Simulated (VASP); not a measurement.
# LiSn2F6 (F-43m) in VASP: single point with r2SCAN

Aim: the single point of LiSn2F6 with r2SCAN.

Program: VASP 6.6.1. These are calculated values, not measurements. Logs are shortened: lines on timing, memory, paths and dates and some standing lists are left out, and cuts for length are marked.

## 1. The cell of the first run

The structure is cubic, space group F-43m (No. 216). The conventional cell has a = 8.705 Å, b = 8.705 Å, c = 8.705 Å, α = 90.00°, β = 90.00°, γ = 90.00°. Within 3.1 Å of Sn (site symmetry -43m) lie 6 F at 2.37 Å. Within 2.6 Å of Sn (site symmetry -43m) lie 6 F at 1.98 Å. F (site symmetry 2mm) has 2 Sn at 1.98 to 2.37 Å within 2.6 Å. Li (site symmetry -43m) has 12 F at 3.08 Å and 8 Sn at 3.77 Å within 4.1 Å.

## 2. Single point, r2SCAN

Input file POSCAR:

```
LiSn2F6
1.0
    0.0000000000      4.3522805724      4.3522805724
    4.3522805724      0.0000000000      4.3522805724
    4.3522805724      4.3522805724      0.0000000000
Sn F Li
2 6 1
Direct
    0.0000000000      0.0000000000      0.0000000000
    0.5000000000      0.5000000000      0.5000000000
    0.7272979829      0.2727020171      0.2727020171
    0.2727020171      0.7272979829      0.2727020171
    0.2727020171      0.7272979829      0.7272979829
    0.7272979829      0.2727020171      0.7272979829
    0.2727020171      0.2727020171      0.7272979829
    0.7272979829      0.7272979829      0.2727020171
    0.2500000000      0.2500000000      0.2500000000
```

Input file INCAR.step1:

```
ALGO = Normal ; EDIFF = 1E-4
ENCUT = 520 ; GGA = PE
ISMEAR = 0 ; LASPH = True
LCHARG = False ; LREAL = False
LWAVE = True ; NBANDS = 46
NELM = 60 ; PREC = Accurate
SIGMA = 0.1
```

Input file INCAR.step2:

```
ALGO = Normal ; EDIFF = 1E-6
ENCUT = 520 ; ISIF = 2
ISMEAR = 0 ; ISTART = 1
LASPH = True ; LCHARG = True
LELF = True ; LMIXTAU = True
LREAL = False ; LVHAR = True
LWAVE = False ; METAGGA = R2SCAN
NBANDS = 46 ; NELM = 60
PREC = Accurate ; SIGMA = 0.1
```

Input file KPOINTS:

```
k-points
0
Gamma
  4 4 4
```

Potentials or basis: VASP PAW PBE potentials, release 64 (Sn_d, F, Li_sv).

Command:

```bash
$ cat potpaw_PBE.64/Sn_d/POTCAR potpaw_PBE.64/F/POTCAR potpaw_PBE.64/Li_sv/POTCAR > POTCAR
$ cp INCAR.step1 INCAR
$ mpirun -np 1 vasp_std > vasp.out
$ cp INCAR.step2 INCAR
$ mpirun -np 1 vasp_std > vasp.out
```

OUTCAR:

```text
EDIFF = 1E-6
   ENCUT = 520
   ISIF = 2
   ISMEAR = 0
   ISTART = 1
   LASPH = True
   LREAL = False
   METAGGA = R2SCAN
   NELM = 60
   PREC = Accurate

 ion  position               nearest neighbor table
   1  0.000  0.000  0.000-   3 2.37   4 2.37   5 2.37   6 2.37   7 2.37   8 2.37
   2  0.500  0.500  0.500-   3 1.98   4 1.98   5 1.98   6 1.98   7 1.98   8 1.98
   3  0.727  0.273  0.273-   2 1.98   1 2.37
   4  0.273  0.727  0.273-   2 1.98   1 2.37
   5  0.273  0.727  0.727-   2 1.98   1 2.37
   6  0.727  0.273  0.727-   2 1.98   1 2.37
   7  0.273  0.273  0.727-   2 1.98   1 2.37
   8  0.727  0.727  0.273-   2 1.98   1 2.37
   9  0.250  0.250  0.250-

  LATTYP: Found a face centered cubic cell.
 ALAT       =     8.7045611448

  Lattice vectors:

 A1 = (   0.0000000000,   4.3522805724,   4.3522805724)
 A2 = (   4.3522805724,   0.0000000000,   4.3522805724)
 A3 = (   4.3522805724,   4.3522805724,   0.0000000000)

Analysis of symmetry for initial positions (statically):
=====================================================================
 Subroutine PRICEL returns:
 Original cell was already a primitive cell.

 Routine SETGRP: Setting up the symmetry group for a
 face centered cubic supercell.

 Subroutine GETGRP returns: Found 24 space group operations
 (whereof 24 operations were pure point group operations)
 out of a pool of 48 trial point group operations.

The static configuration has the point symmetry T_d .

Analysis of symmetry for dynamics (positions and initial velocities):
=====================================================================
 Subroutine PRICEL returns:
 Original cell was already a primitive cell.

 Routine SETGRP: Setting up the symmetry group for a
 face centered cubic supercell.

 Subroutine GETGRP returns: Found 24 space group operations
 (whereof 24 operations were pure point group operations)
 out of a pool of 48 trial point group operations.

The dynamic configuration has the point symmetry T_d .

 Subroutine INISYM returns: Found 24 space group operations
 (whereof 24 operations are pure point group operations),
 and found     1 'primitive' translations

----------------------------------------------------------------------------------------

                                     Primitive cell

  volume of cell :     164.8848

  direct lattice vectors                    reciprocal lattice vectors
     0.000000000  4.352280572  4.352280572    -0.114882299  0.114882299  0.114882299
     4.352280572  0.000000000  4.352280572     0.114882299 -0.114882299  0.114882299
     4.352280572  4.352280572  0.000000000     0.114882299  0.114882299 -0.114882299

  length of vectors
     6.155054213  6.155054213  6.155054213     0.198981980  0.198981980  0.198981980

  position of ions in fractional coordinates (direct lattice)
     0.000000000  0.000000000  0.000000000
     0.500000000  0.500000000  0.500000000
     0.727297983  0.272702017  0.272702017
     0.272702017  0.727297983  0.272702017
     0.272702017  0.727297983  0.727297983
     0.727297983  0.272702017  0.727297983
     0.272702017  0.272702017  0.727297983
     0.727297983  0.727297983  0.272702017
     0.250000000  0.250000000  0.250000000

  ion indices of the primitive-cell ions
   primitive index   ion index
                 1           1
                 2           2
                 3           3
                 4           4
                 5           5
                 6           6
                 7           7
                 8           8
                 9           9

----------------------------------------------------------------------------------------

 KPOINTS: k-points

Automatic generation of k-mesh.
 Grid dimensions read from file:
 generate k-points for:    4    4    4

 Generating k-lattice:

  Cartesian coordinates                     Fractional coordinates (reciprocal lattice)
    -0.028720575  0.028720575  0.028720575     0.250000000  0.000000000  0.000000000
     0.028720575 -0.028720575  0.028720575     0.000000000  0.250000000  0.000000000
     0.028720575  0.028720575 -0.028720575     0.000000000  0.000000000  0.250000000

  Length of vectors
     0.049745495  0.049745495  0.049745495

  Shift w.r.t. Gamma in fractional coordinates (k-lattice)
     0.000000000  0.000000000  0.000000000

 Subroutine IBZKPT returns following result:
 ===========================================

 Found      8 irreducible k-points:

 Following reciprocal coordinates:
            Coordinates               Weight
  0.000000  0.000000  0.000000      1.000000
  0.250000  0.000000  0.000000      8.000000
  0.500000  0.000000  0.000000      4.000000
  0.250000  0.250000  0.000000      6.000000
  0.500000  0.250000  0.000000     24.000000
 -0.250000  0.250000  0.000000     12.000000
  0.500000  0.500000  0.000000      3.000000
 -0.250000  0.500000  0.250000      6.000000
   k-points           NKPTS =      8   k-points in BZ     NKDIM =      8   number of bands    NBANDS=     46
   number of dos      NEDOS =    301   number of ions     NIONS =      9
   total plane-waves  NPLWV = 110592
   dimension x,y,z NGX =    48 NGY =   48 NGZ =   48
   dimension x,y,z NGXF=    96 NGYF=   96 NGZF=   96
   ions per type =               2   6   1
   NGX,Y,Z   is equivalent  to a cutoff of  12.96, 12.96, 12.96 a.u.
   NGXF,Y,Z  is equivalent  to a cutoff of  25.93, 25.93, 25.93 a.u.
 SYSTEM =  unknown system
   PREC   = accura    normal or accurate (medium, high low for compatibility)
   ISTART =      1    job   : 0-new  1-cont  2-samecut
   ICHARG =      0    charge: 1-file 2-atom 10-const
   ISPIN  =      1    spin polarized calculation?
   LNONCOLLINEAR =      F non collinear calculations
   LSORBIT =      F    spin-orbit coupling
   LASPH  =      T    aspherical Exc in radial PAW
   ENCUT  =  520.0 eV  38.22 Ry    6.18 a.u.  11.44 11.44 11.44*2*pi/ulx,y,z
   NELM   =     60;   NELMIN=  2; NELMDL=  0     # of ELM steps
   EDIFF  = 0.1E-05   stopping-criterion for ELM
   LREAL  =      F    real-space projection
   EDIFFG = 0.1E-04   stopping-criterion for IOM
   NSW    =      0    number of steps for IOM
   IBRION =     -1    ionic relax: 0-MD 1-quasi-New 2-CG
   NFREE  =      0    steps in history (QN), initial steepest desc. (CG)
   ISIF   =      2    stress and relaxation
   ISYM   =      2    0-nonsym 1-usesym 2-fastsym
   POTIM  = 0.5000    time-step for ionic-motion
   TEBEG  =    0.0;   TEEND  =   0.0 temperature during run
   PSTRESS=    0.0 pullay stress
   NELECT =      73.0000    total number of electrons
   NUPDOWN=      -1.0000    fix difference up-down
   EMIN   =  10.00;   EMAX   =-10.00  energy-range for DOS
   EFERMI =   0.00;   METHOD = LEGACY
   ISMEAR =     0;   SIGMA  =   0.10  broadening in eV -4-tet -1-fermi 0-gaus
   EFERMI_NEDOS =   21; number of points for ismear=-14 and -15
   IALGO  =     38    algorithm
   IMIX   =      4    mixing-type and parameters
     AMIX     =   0.40;   BMIX     =  1.00
     AMIX_MAG =   1.60;   BMIX_MAG =  1.00
  volume/ion in A,a.u.               =      18.32       123.63
  Fermi-wavevector in a.u.,A,eV,Ry     =   1.247735  2.357877 21.182118  1.556842
  Thomas-Fermi vector in A             =   2.381853
   LORBIT       =      0    0 simple, 1 ext, 2 COOP (PROOUT), +10 PAW based schemes
   METAGGA = R2SCAN    functional components
   LHFCALC =     F    Hartree Fock is set to
   AEXX    =    0.0000 exact exchange contribution
   IVDW    =     0    specifies the selected vdW correction
   LEPSILON=     F    determine dielectric tensor
   LRPA    =     F    only Hartree local field effects (RPA)
 non-spin polarized calculation
 Gauss-broadening in eV      SIGMA  =   0.10
  energy-cutoff  :      520.00
  volume of cell :      164.88
 maximum number of plane-waves:      4477
 NGX is ok and might be reduce to    48
   NGX = 23   NGY = 23   NGZ = 23

 number of electron      72.9999957 magnetization

 Free energy of the ion-electron system (eV)
  ---------------------------------------------------
  ext. energy  EPLUGINS =         0.00000000
  ---------------------------------------------------
  free energy    TOTEN  =       -90.25325116 eV

  energy without entropy =      -90.23118576  energy(sigma->0) =      -90.24221846

 E-fermi :   3.9775     XC(G=0):  -8.4270

 val. band max:        3.9462704713   @ k =   0.5000   0.2500   0.0000
 cond. band min:       4.1110953784   @ k =   0.2500   0.0000   0.0000
 fundamental gap:      0.1648249071
 Fermi energy:         3.9775213622

 k-point     1 :       0.0000    0.0000    0.0000
  band No.  band energies     occupation
      1     -47.8562      2.00000
      2     -24.1644      2.00000
      3     -24.1644      2.00000
      4     -24.1427      2.00000
      5     -23.6387      2.00000
      6     -23.6387      2.00000
[... 38 lines left out ...]
     45       8.4775      0.00000
     46      11.0553      0.00000

 k-point     2 :       0.2500    0.0000    0.0000
  band No.  band energies     occupation
      1     -47.8562      2.00000
      2     -24.1557      2.00000
      3     -24.1557      2.00000
      4     -24.1146      2.00000
      5     -23.6708      2.00000
      6     -23.6536      2.00000
[... 38 lines left out ...]
     45       9.1323      0.00000
     46      10.5550      0.00000

 k-point     3 :       0.5000    0.0000    0.0000
  band No.  band energies     occupation
      1     -47.8562      2.00000
      2     -24.1469      2.00000
      3     -24.1469      2.00000
      4     -24.0819      2.00000
      5     -23.7076      2.00000
      6     -23.6689      2.00000
[... 38 lines left out ...]
     45       9.2705      0.00000
     46      10.6857      0.00000

 k-point     4 :       0.2500    0.2500    0.0000
  band No.  band energies     occupation
      1     -47.8562      2.00000
      2     -24.1676      2.00000
      3     -24.1634      2.00000
      4     -24.1056      2.00000
      5     -23.6809      2.00000
      6     -23.6400      2.00000
[... 38 lines left out ...]
     45       8.9253      0.00000
     46      10.7793      0.00000

 k-point     5 :       0.5000    0.2500    0.0000
  band No.  band energies     occupation
      1     -47.8562      2.00000
      2     -24.1710      2.00000
      3     -24.1549      2.00000
      4     -24.0931      2.00000
      5     -23.6733      2.00000
      6     -23.6558      2.00000
[... 38 lines left out ...]
     45       9.2024      0.00000
     46      10.8490      0.00000

 k-point     6 :      -0.2500    0.2500    0.0000
  band No.  band energies     occupation
      1     -47.8562      2.00000
      2     -24.1678      2.00000
      3     -24.1469      2.00000
      4     -24.0903      2.00000
      5     -23.6939      2.00000
      6     -23.6689      2.00000
[... 38 lines left out ...]
     45       9.3197      0.00000
     46      10.2759      0.00000

 k-point     7 :       0.5000    0.5000    0.0000
  band No.  band energies     occupation
      1     -47.8562      2.00000
      2     -24.1931      2.00000
      3     -24.1624      2.00000
      4     -24.1024      2.00000
      5     -23.6441      2.00000
      6     -23.6415      2.00000
[... 38 lines left out ...]
     45       9.1195      0.00000
     46      11.1982      0.00000

 k-point     8 :      -0.2500    0.5000    0.2500
  band No.  band energies     occupation
      1     -47.8562      2.00000
      2     -24.1846      2.00000
      3     -24.1527      2.00000
      4     -24.0925      2.00000
      5     -23.6812      2.00000
      6     -23.6428      2.00000
[... 38 lines left out ...]
     45       9.2007      0.00000
     46      10.7678      0.00000

------------------------ aborting loop because EDIFF is reached ----------------------------------------

  FORCE on cell =-STRESS in cart. coord.  units (eV):
  Direction    XX          YY          ZZ          XY          YZ          ZX
  --------------------------------------------------------------------------------------
  -------------------------------------------------------------------------------------
  Total        7.3150940      7.3150940      7.3150940      0.0000000     -0.0000000     -0.0000000
  in kB       71.0803971     71.0803971     71.0803971      0.0000000     -0.0000000     -0.0000000
  external PRESSURE =      71.0803971 kB  Pullay stress =       0.0000000 kB

 VOLUME and BASIS-vectors are now :
 -----------------------------------------------------------------------------
  energy-cutoff  :      520.00
  volume of cell :      164.88
      direct lattice vectors                 reciprocal lattice vectors
     0.000000000  4.352280572  4.352280572    -0.114882299  0.114882299  0.114882299
     4.352280572  0.000000000  4.352280572     0.114882299 -0.114882299  0.114882299
     4.352280572  4.352280572  0.000000000     0.114882299  0.114882299 -0.114882299

 POSITION                                       TOTAL-FORCE (eV/Angst)
 -----------------------------------------------------------------------------------
      0.00000      0.00000      0.00000        -0.000000     -0.000000     -0.000000
      4.35228      4.35228      4.35228        -0.000000     -0.000000     -0.000000
      2.37375      4.35228      4.35228        -1.332426     -0.000000     -0.000000
      4.35228      2.37375      4.35228        -0.000000     -1.332426     -0.000000
      6.33081      4.35228      4.35228         1.332426     -0.000000     -0.000000
      4.35228      6.33081      4.35228        -0.000000      1.332426     -0.000000
      4.35228      4.35228      2.37375        -0.000000     -0.000000     -1.332426
      4.35228      4.35228      6.33081        -0.000000     -0.000000      1.332426
      2.17614      2.17614      2.17614        -0.000000     -0.000000     -0.000000
 -----------------------------------------------------------------------------------
    total drift:                                0.000000      0.000000      0.000000

  FREE ENERGIE OF THE ION-ELECTRON SYSTEM (eV)
  ---------------------------------------------------
  free  energy   TOTEN  =       -90.2532511621 eV

  energy  without entropy=      -90.2311857634  energy(sigma->0) =      -90.24221846
```

It took 6.3 min on 1 thread of Oxide Virtual Turin-like, shared host; peak memory 0.35 GiB.

Results:

```
Free energy            : -90.2533 eV
Largest force          : 1.332 eV/Å
Band gap on the k mesh : zero (an odd number of electrons rules out a gap without spin polarisation)
```

Forces in eV/Å, atoms in the order of the input:
```
Sn   0.000  0.000  0.000
Sn   0.000  0.000  0.000
F   -1.332  0.000  0.000
F    0.000 -1.332  0.000
F    1.332  0.000  0.000
F    0.000  1.332  0.000
F    0.000  0.000 -1.332
F    0.000  0.000  1.332
Li   0.000  0.000  0.000
```

Caveat: the cutoff is under 1.25 times the usual one of these potentials, so pressure, stress and relaxed cells hold a basis-set (Pulay) error; the PAW data sets were made with another functional, which shifts forces and pressure a little; spin-orbit coupling is left out, which moves the levels of the heavy elements; an odd number of electrons without spin polarisation forces a metal; a magnetic or distorted state may lie lower.
